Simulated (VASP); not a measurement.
# ScHO2 in VASP: further runs

Runs on ScHO2. Level: PBEsol. Tasks: single point, molecular dynamics.

Everything below comes from runs of VASP 6.6.1. Logs are shortened: lines on timing, memory, paths and dates and some standing lists are left out, and cuts for length are marked.

## 1. The cell of the first run

It takes space group Cmc2_1 (No. 36, orthorhombic). Conventional cell: a = 3.257 Å, b = 12.907 Å, c = 4.036 Å, α = 90.00°, β = 90.00°, γ = 90.00°. Sc (site symmetry m) has 6 O at 2.08 to 2.16 Å and 2 H at 2.73 Å within 2.8 Å. H (site symmetry m) has 1 O at 0.99 Å within 1.3 Å. Within 2.8 Å of O (site symmetry m) lie 4 Sc at 2.08 to 2.16 Å and 5 O at 2.75 to 2.79 Å. Within 1.3 Å of O (site symmetry m) lie 1 H at 0.99 Å.

## 2. Single point, PBEsol

INCAR

```
SYSTEM = ScHO2
PREC = Accurate
ENCUT = 520
EDIFF = 1E-6
ISMEAR = 0
SIGMA = 0.1
LREAL = Auto
LASPH = .True.
NELM = 100
ALGO = Normal
ISIF = 2
LWAVE = .False.
LCHARG = .True.
GGA = PS
LELF = .True.
LVHAR = .True.
ISYM = 0
NBANDS = 62
```

KPOINTS

```
Automatic mesh
0
Gamma
  2 2 2
  0.5 0.5 0.5
```

POSCAR

```
ScHO2
1.0
    3.2571370200      0.0000000000     -4.0363447400
    3.2571370200      0.0000000000      4.0363447400
   -1.6285685100     -6.4535705700      0.0000000000
Sc H O
4 4 8
Direct
    0.7873172650      0.5370397350      0.6487140000
    0.2873172650      0.0370397350      0.6487140000
    0.2129602650      0.4626827350      0.3512860000
    0.7129602650      0.9626827350      0.3512860000
    0.2084764900      0.7754454000      0.9678437800
    0.7084764900      0.2754454000      0.9678437800
    0.9745546000      0.0415235100      0.0321562200
    0.4745546000      0.5415235100      0.0321562200
    0.9828888500      0.7320098300      0.4297973600
    0.4828888500      0.2320098300      0.4297973600
    0.0179901700      0.2671111500      0.5702026400
    0.5179901700      0.7671111500      0.5702026400
    0.0929723300      0.8377609800      0.8614666200
    0.5929723300      0.3377609800      0.8614666200
    0.9122390200      0.1570276700      0.1385333800
    0.4122390200      0.6570276700      0.1385333800
```

Potentials or basis: VASP PAW PBE potentials, release 64 (Sc_sv, H, O).

Run with:

```sh
$ cat potpaw_PBE.64/Sc_sv/POTCAR potpaw_PBE.64/H/POTCAR potpaw_PBE.64/O/POTCAR > POTCAR
$ mpirun -np 1 vasp_std > vasp.out
```

OUTCAR:

```text
SYSTEM = ScHO2
   PREC = Accurate
   ENCUT = 520
   EDIFF = 1E-6
   ISMEAR = 0
   LREAL = Auto
   LASPH = .True.
   NELM = 100
   ISIF = 2
   GGA = PS
   ISYM = 0

 ion  position               nearest neighbor table
   1  0.787  0.537  0.649-  12 2.08  11 2.08  13 2.13  14 2.13  10 2.16   9 2.16   3 3.23   4 3.23
                             4 3.23   3 3.23   2 3.26   2 3.26
   2  0.287  0.037  0.649-  11 2.08  12 2.08  13 2.13  14 2.13   9 2.16  10 2.16   3 3.23   4 3.23
                             3 3.23   4 3.23   1 3.26   1 3.26
   3  0.213  0.463  0.351-   9 2.08  10 2.08  15 2.13  16 2.13  12 2.16  11 2.16   1 3.23   2 3.23
                             1 3.23   2 3.23   4 3.26   4 3.26
   4  0.713  0.963  0.351-  10 2.08   9 2.08  15 2.13  16 2.13  11 2.16  12 2.16   1 3.23   2 3.23
                             2 3.23   1 3.23   3 3.26   3 3.26
   5  0.208  0.775  0.968-  13 0.99
   6  0.708  0.275  0.968-  14 0.99
   7  0.975  0.042  0.032-  15 0.99
   8  0.475  0.542  0.032-  16 0.99
   9  0.983  0.732  0.430-   3 2.08   4 2.08   2 2.16   1 2.16
  10  0.483  0.232  0.430-   4 2.08   3 2.08   1 2.16   2 2.16
  11  0.018  0.267  0.570-   2 2.08   1 2.08   4 2.16   3 2.16
  12  0.518  0.767  0.570-   1 2.08   2 2.08   3 2.16   4 2.16
  13  0.093  0.838  0.861-   5 0.99   2 2.13   1 2.13
  14  0.593  0.338  0.861-   6 0.99   2 2.13   1 2.13
  15  0.912  0.157  0.139-   7 0.99   4 2.13   3 2.13
  16  0.412  0.657  0.139-   8 0.99   4 2.13   3 2.13

IMPORTANT INFORMATION: All symmetrisations will be switched off!
NOSYMM: (Re-)initialisation of all symmetry stuff for point group C_1.

----------------------------------------------------------------------------------------

                                     Primitive cell

  volume of cell :     169.6893

  direct lattice vectors                    reciprocal lattice vectors
     3.257137020  0.000000000 -4.036344740     0.153509047 -0.038738245 -0.123874454
     3.257137020  0.000000000  4.036344740     0.153509047 -0.038738245  0.123874454
    -1.628568510 -6.453570570  0.000000000     0.000000000 -0.154952981  0.000000000

  length of vectors
     5.186619364  5.186619364  6.655885252     0.201023778  0.201023778  0.154952981

  position of ions in fractional coordinates (direct lattice)
     0.787317265  0.537039735  0.648714000
     0.287317265  0.037039735  0.648714000
     0.212960265  0.462682735  0.351286000
     0.712960265  0.962682735  0.351286000
     0.208476490  0.775445400  0.967843780
     0.708476490  0.275445400  0.967843780
[... 8 lines left out ...]
     0.912239020  0.157027670  0.138533380
     0.412239020  0.657027670  0.138533380

  ion indices of the primitive-cell ions
   primitive index   ion index
                 1           1
                 2           2
                 3           3
                 4           4
                 5           5
                 6           6
[... 8 lines left out ...]
                15          15
                16          16

----------------------------------------------------------------------------------------

 KPOINTS: Automatic mesh

Automatic generation of k-mesh.
 Grid dimensions read from file:
 generate k-points for:    2    2    2

 Generating k-lattice:

  Cartesian coordinates                     Fractional coordinates (reciprocal lattice)
     0.076754524 -0.019369123 -0.061937227     0.500000000  0.000000000 -0.000000000
     0.076754524 -0.019369123  0.061937227     0.000000000  0.500000000 -0.000000000
     0.000000000 -0.077476491  0.000000000     0.000000000  0.000000000  0.500000000

  Length of vectors
     0.100511889  0.100511889  0.077476491

  Shift w.r.t. Gamma in fractional coordinates (k-lattice)
     0.500000000  0.500000000  0.500000000

 Subroutine IBZKPT returns following result:
 ===========================================

 Found      4 irreducible k-points:

 Following reciprocal coordinates:
            Coordinates               Weight
  0.250000  0.250000  0.250000      2.000000
 -0.250000  0.250000  0.250000      2.000000
 -0.250000  0.250000 -0.250000      2.000000
 -0.250000 -0.250000  0.250000      2.000000
   k-points           NKPTS =      4   k-points in BZ     NKDIM =      4   number of bands    NBANDS=     62
   number of dos      NEDOS =    301   number of ions     NIONS =     16
   total plane-waves  NPLWV =  80000
   dimension x,y,z NGX =    40 NGY =   40 NGZ =   50
   dimension x,y,z NGXF=    80 NGYF=   80 NGZF=  100
   ions per type =               4   4   8
   NGX,Y,Z   is equivalent  to a cutoff of  12.82, 12.82, 12.49 a.u.
   NGXF,Y,Z  is equivalent  to a cutoff of  25.64, 25.64, 24.98 a.u.
 SYSTEM =  ScHO2
   PREC   = accura    normal or accurate (medium, high low for compatibility)
   ISTART =      0    job   : 0-new  1-cont  2-samecut
   ICHARG =      2    charge: 1-file 2-atom 10-const
   ISPIN  =      1    spin polarized calculation?
   LNONCOLLINEAR =      F non collinear calculations
   LSORBIT =      F    spin-orbit coupling
   LASPH  =      T    aspherical Exc in radial PAW
   ENCUT  =  520.0 eV  38.22 Ry    6.18 a.u.   9.64  9.64 12.38*2*pi/ulx,y,z
   NELM   =    100;   NELMIN=  2; NELMDL= -5     # of ELM steps
   EDIFF  = 0.1E-05   stopping-criterion for ELM
   LREAL  =      T    real-space projection
   EDIFFG = 0.1E-04   stopping-criterion for IOM
   NSW    =      0    number of steps for IOM
   IBRION =     -1    ionic relax: 0-MD 1-quasi-New 2-CG
   NFREE  =      0    steps in history (QN), initial steepest desc. (CG)
   ISIF   =      2    stress and relaxation
   ISYM   =      0    0-nonsym 1-usesym 2-fastsym
   POTIM  = 0.5000    time-step for ionic-motion
   TEBEG  =    0.0;   TEEND  =   0.0 temperature during run
   PSTRESS=    0.0 pullay stress
   NELECT =      96.0000    total number of electrons
   NUPDOWN=      -1.0000    fix difference up-down
   EMIN   =  10.00;   EMAX   =-10.00  energy-range for DOS
   EFERMI =   0.00;   METHOD = LEGACY
   ISMEAR =     0;   SIGMA  =   0.10  broadening in eV -4-tet -1-fermi 0-gaus
   EFERMI_NEDOS =   21; number of points for ismear=-14 and -15
   IALGO  =     38    algorithm
   IMIX   =      4    mixing-type and parameters
     AMIX     =   0.40;   BMIX     =  1.00
     AMIX_MAG =   1.60;   BMIX_MAG =  1.00
  volume/ion in A,a.u.               =      10.61        71.57
  Fermi-wavevector in a.u.,A,eV,Ry     =   1.353985  2.558660 24.943219  1.833275
  Thomas-Fermi vector in A             =   2.481194
   LORBIT       =      0    0 simple, 1 ext, 2 COOP (PROOUT), +10 PAW based schemes
   GGA     = PS    functional components
   LHFCALC =     F    Hartree Fock is set to
   AEXX    =    0.0000 exact exchange contribution
   IVDW    =     0    specifies the selected vdW correction
   LEPSILON=     F    determine dielectric tensor
   LRPA    =     F    only Hartree local field effects (RPA)
 non-spin polarized calculation
 Gauss-broadening in eV      SIGMA  =   0.10
  energy-cutoff  :      520.00
  volume of cell :      169.69
 maximum number of plane-waves:      4576
 NGX is ok and might be reduce to    40
   NGX = 19   NGY = 19   NGZ = 25

 number of electron      96.0000025 magnetization

 Free energy of the ion-electron system (eV)
  ---------------------------------------------------
  ext. energy  EPLUGINS =         0.00000000
  ---------------------------------------------------
  free energy    TOTEN  =      -124.03957533 eV

  energy without entropy =     -124.03957533  energy(sigma->0) =     -124.03957533

 E-fermi :   0.8795     XC(G=0): -10.1516

 val. band max:        0.4164146924   @ k =  -0.2500   0.2500   0.2500
 cond. band min:       5.3832931029   @ k =  -0.2500   0.2500  -0.2500
 fundamental gap:      4.9668784105
 Fermi energy:         0.8794979555

 k-point     1 :       0.2500    0.2500    0.2500
  band No.  band energies     occupation
      1     -46.0030      2.00000
      2     -45.9783      2.00000
      3     -45.9783      2.00000
      4     -45.9592      2.00000
      5     -25.0408      2.00000
      6     -25.0408      2.00000
[... 52 lines left out ...]
     59       6.6918      0.00000
     60       6.9835      0.00000

 k-point     2 :      -0.2500    0.2500    0.2500
  band No.  band energies     occupation
      1     -46.0152      2.00000
      2     -45.9714      2.00000
      3     -45.9660      2.00000
      4     -45.9660      2.00000
      5     -25.0996      2.00000
      6     -25.0971      2.00000
[... 52 lines left out ...]
     59       6.8218      0.00000
     60       6.8433      0.00000

 k-point     3 :      -0.2500    0.2500   -0.2500
  band No.  band energies     occupation
      1     -46.0152      2.00000
      2     -45.9714      2.00000
      3     -45.9660      2.00000
      4     -45.9660      2.00000
      5     -25.0996      2.00000
      6     -25.0971      2.00000
[... 52 lines left out ...]
     59       6.8218      0.00000
     60       6.8433      0.00000

 k-point     4 :      -0.2500   -0.2500    0.2500
  band No.  band energies     occupation
      1     -46.0030      2.00000
      2     -45.9783      2.00000
      3     -45.9783      2.00000
      4     -45.9591      2.00000
      5     -25.0411      2.00000
      6     -25.0411      2.00000
[... 52 lines left out ...]
     59       6.7466      0.00000
     60       6.8785      0.00000
 [bands above 60 left out]

------------------------ aborting loop because EDIFF is reached ----------------------------------------

  FORCE on cell =-STRESS in cart. coord.  units (eV):
  Direction    XX          YY          ZZ          XY          YZ          ZX
  --------------------------------------------------------------------------------------
  -------------------------------------------------------------------------------------
  Total       -2.2420826     -0.7229642     -1.3037172      0.0039484     -0.0001105     -0.0000068
  in kB      -21.1693655     -6.8261059    -12.3094779      0.0372804     -0.0010432     -0.0000641
  external PRESSURE =     -13.4349831 kB  Pullay stress =       0.0000000 kB

 VOLUME and BASIS-vectors are now :
 -----------------------------------------------------------------------------
  energy-cutoff  :      520.00
  volume of cell :      169.69
      direct lattice vectors                 reciprocal lattice vectors
     3.257137020  0.000000000 -4.036344740     0.153509047 -0.038738245 -0.123874454
     3.257137020  0.000000000  4.036344740     0.153509047 -0.038738245  0.123874454
    -1.628568510 -6.453570570  0.000000000     0.000000000 -0.154952981  0.000000000

 POSITION                                       TOTAL-FORCE (eV/Angst)
 -----------------------------------------------------------------------------------
      3.25714     -4.18652     -1.01021         0.000676      0.114198      0.014130
      0.00000     -4.18652     -1.01021         0.000654      0.114190      0.014162
      1.62857     -2.26705      1.00797        -0.000737     -0.114166      0.014123
      4.88571     -2.26705      1.00797        -0.000617     -0.114163      0.014112
      1.62857     -6.24605      2.28848         0.000056     -0.450834     -0.480973
      1.62857     -6.24605     -1.74786         0.000057     -0.450904     -0.481063
[... 8 lines left out ...]
      3.25714     -0.89403     -3.04829        -0.000846     -0.452073      0.477044
      3.25714     -0.89403      0.98805        -0.000835     -0.451782      0.476589
 -----------------------------------------------------------------------------------
    total drift:                               -0.000040     -0.000043     -0.003838

  FREE ENERGIE OF THE ION-ELECTRON SYSTEM (eV)
  ---------------------------------------------------
  free  energy   TOTEN  =      -124.0395753328 eV

  energy  without entropy=     -124.0395753328  energy(sigma->0) =     -124.03957533
```

Run time: 1.9 min. Hardware: 1 thread of Intel Xeon Platinum 8488C (Sapphire Rapids), shared host; peak memory 0.27 GiB.

Results:

```
Free energy            : -124.0396 eV
Pressure               : -1.3 GPa
Largest force          : 0.660 eV/Å
Band gap on the k mesh : 4.97 eV
```

Forces on the atoms (eV/Å):
```
Sc   0.001  0.114  0.014
Sc   0.001  0.114  0.014
Sc  -0.001 -0.114  0.014
Sc  -0.001 -0.114  0.014
H    0.000 -0.451 -0.481
H    0.000 -0.451 -0.481
H    0.000  0.451 -0.481
H    0.000  0.451 -0.481
O   -0.001 -0.110 -0.010
O   -0.001 -0.110 -0.010
O    0.001  0.110 -0.010
O    0.001  0.110 -0.010
O    0.001  0.452  0.477
O    0.001  0.452  0.477
O   -0.001 -0.452  0.477
O   -0.001 -0.452  0.477
```

Stress tensor (GPa, compression positive):
```
-2.12  0.00  0.00
 0.00 -0.68  0.00
 0.00  0.00 -1.23
```

Levels at points of the mesh, in eV from the valence-band top:
| k point | band 45 | band 46 | band 47 | band 48 | band 49 | band 50 | band 51 | band 52 |
| --- | --- | --- | --- | --- | --- | --- | --- | --- |
| (0.25, 0.25, 0.25) | -0.23 | -0.23 | -0.17 | -0.06 | 5.00 | 5.53 | 5.60 | 5.60 |

Caveat: the k points lie up to 0.63 Å⁻¹ apart; the PAW data sets were made with another functional, which shifts forces and pressure a little; a shifted mesh leaves out Γ, where band edges can lie. A k mesh can miss the band edges.

## 3. Single point, PBEsol

INCAR

```
PREC = Accurate ; ENCUT = 520
EDIFF = 1E-6 ; ISMEAR = -1
SIGMA = 0.02 ; LREAL = Auto
LASPH = T ; NELM = 100
ALGO = Normal ; ISIF = 2
LWAVE = F ; LCHARG = F
GGA = PS ; NBANDS = 62
```

KPOINTS is that of step 2.

POSCAR

```
ScHO2
1.0
    3.2571370200      0.0000000000     -4.0363447400
    3.2571370200      0.0000000000      4.0363447400
   -1.6285685100     -6.4535705700      0.0000000000
Sc H O
4 4 8
Direct
    0.7856300415      0.5429163827      0.6494186365
    0.2857349639      0.0375953563      0.6512745083
    0.2230299040      0.4595329932      0.3582912707
    0.7044553623      0.9610603023      0.3468486128
    0.2203973391      0.7652291465      0.9586446654
    0.7041453374      0.2702024726      0.9551396290
    0.9910487313      0.0422145146      0.0349877634
    0.4758462570      0.5155668484      0.0308929759
    0.9695239870      0.7291622086      0.4336782204
    0.4810763297      0.2399343900      0.4313233999
    0.0038041549      0.2665401372      0.5685277569
    0.5209510955      0.7869761923      0.5639801968
    0.1043008307      0.8409968246      0.8601971482
    0.5902121307      0.3329779084      0.8529794383
    0.9263474962      0.1500555286      0.1437901685
    0.4191556929      0.6390767000      0.1304144722
```

Potentials or basis: VASP PAW PBE potentials, release 64 (Sc_sv, H, O).

Run with:

```sh
$ cat potpaw_PBE.64/Sc_sv/POTCAR potpaw_PBE.64/H/POTCAR potpaw_PBE.64/O/POTCAR > POTCAR
$ mpirun -np 1 vasp_std > vasp.out
```

Wall time 1.8 min (1 thread of Intel Xeon Platinum 8488C (Sapphire Rapids), shared host); peak memory 0.27 GiB.

The run converged. Its results:

| Item | Value |
| --- | --- |
| Free energy | -123.7448 eV |
| Pressure | 0.2 GPa |
| Largest force | 2.053 eV/Å |
| Band gap on the k mesh | 4.89 eV |

Forces on the atoms (eV/Å):
```
Sc   0.365  0.440 -0.190
Sc  -0.269  0.772  0.543
Sc  -0.396  0.484  1.139
Sc   0.518  0.019 -0.331
H   -0.045 -0.381 -0.254
H    0.068 -1.012 -1.066
H   -0.049  0.413 -0.487
H    0.091  0.975 -0.959
O    0.526  0.025 -0.427
O   -0.055 -0.106 -0.172
O    0.400 -0.123 -0.526
O   -0.916 -0.277 -0.431
O   -0.279  0.058  0.130
O    0.001  0.401  0.776
O    0.068 -0.297  0.745
O   -0.028 -1.391  1.510
```

Stress tensor (GPa, compression positive):
```
-0.86  1.02  0.03
 1.02  1.52  0.11
 0.03  0.11  0.04
```

Levels at points of the mesh, in eV from the valence-band top:
```
           k point  band 45  band 46  band 47  band 48  band 49  band 50  band 51  band 52
(0.25, 0.25, 0.25)    -0.33    -0.29    -0.20    -0.09     4.92     5.34     5.50     5.55
```

Caveat: the k points lie up to 0.63 Å⁻¹ apart; the atoms stand as in a frame of molecular dynamics; the PAW data sets were made with another functional, which shifts forces and pressure a little; a shifted mesh leaves out Γ, where band edges can lie. A k mesh can miss the band edges.

## 4. Single point, PBEsol

INCAR

```
  ALGO = Normal
  EDIFF = 1E-6
  ENCUT = 520
  GGA = PS
  ISIF = 2
  ISMEAR = -1
  LASPH = True
  LCHARG = False
  LREAL = Auto
  LWAVE = False
  NBANDS = 62
  NELM = 100
  PREC = Accurate
  SIGMA = 0.02
```

KPOINTS is that of step 3.

POSCAR

```
ScHO2
1.0
    3.2571370200      0.0000000000     -4.0363447400
    3.2571370200      0.0000000000      4.0363447400
   -1.6285685100     -6.4535705700      0.0000000000
Sc H O
4 4 8
Direct
    0.7880499900      0.5483288902      0.6449959685
    0.2759167225      0.0379541445      0.6457403626
    0.2183445904      0.4610540374      0.3600072200
    0.7041844594      0.9618311836      0.3439985626
    0.2236019936      0.7590728563      0.9744340643
    0.7238092897      0.2692554500      0.9587542172
    1.0003715281      0.0271583233      0.0431124130
    0.4898223314      0.5372328011      0.0262287362
    0.9813518314      0.7328237535      0.4370100194
    0.4836034986      0.2412015079      0.4366781101
    0.0140361699      0.2661546249      0.5688841487
    0.5110564033      0.7713822842      0.5644174741
    0.1100177455      0.8329634273      0.8654949906
    0.5995070571      0.3299413807      0.8621362298
    0.9306515568      0.1509914428      0.1430037822
    0.4169548431      0.6376359438      0.1369900570
```

Run with:

```sh
$ cat potpaw_PBE.64/Sc_sv/POTCAR potpaw_PBE.64/H/POTCAR potpaw_PBE.64/O/POTCAR > POTCAR
$ mpirun -np 1 vasp_std > vasp.out
```

Run time: 1.9 min. Hardware: 1 thread of Intel Xeon Platinum 8488C (Sapphire Rapids), shared host; peak memory 0.27 GiB.

Results (log left out):

| Quantity | Value |
| --- | --- |
| Free energy | -123.8619 eV |
| Pressure | -1.2 GPa |
| Largest force | 1.547 eV/Å |
| Band gap on the k mesh | 4.94 eV |

Forces on the atoms (eV/Å):
```
Sc  -0.517 -0.502 -0.344
Sc   0.446 -0.543 -0.382
Sc  -0.132  0.527  0.370
Sc   0.255 -0.431 -0.043
H    0.059  0.469  0.341
H   -0.044 -0.838 -0.876
H    0.088  0.170  0.128
H   -0.275  0.222 -0.489
O    0.063  0.369  0.299
O   -0.102  0.210 -0.557
O   -0.053  0.073  0.198
O    0.222 -0.053 -0.298
O   -0.279 -0.307 -0.187
O    0.197  1.030  1.137
O   -0.329 -0.043  0.031
O    0.399 -0.352  0.673
```

Stress tensor (GPa, compression positive):
```
-1.70  0.07 -0.05
 0.07 -0.71  0.63
-0.05  0.63 -1.21
```

Levels at points of the mesh, in eV from the valence-band top:
| k point | band 44 | band 45 | band 46 | band 47 | band 48 | band 49 | band 50 | band 51 | band 52 | band 53 |
| --- | --- | --- | --- | --- | --- | --- | --- | --- | --- | --- |
| (0.25, 0.25, 0.25) | -0.43 | -0.27 | -0.21 | -0.16 | -0.11 | 4.94 | 5.41 | 5.50 | 5.60 | 5.80 |

Caveat: the k points lie up to 0.63 Å⁻¹ apart; the atoms stand as in a frame of molecular dynamics; the PAW data sets were made with another functional, which shifts forces and pressure a little; a shifted mesh leaves out Γ, where band edges can lie. A k mesh can miss the band edges.

(Part 1 of 2 ends here.)
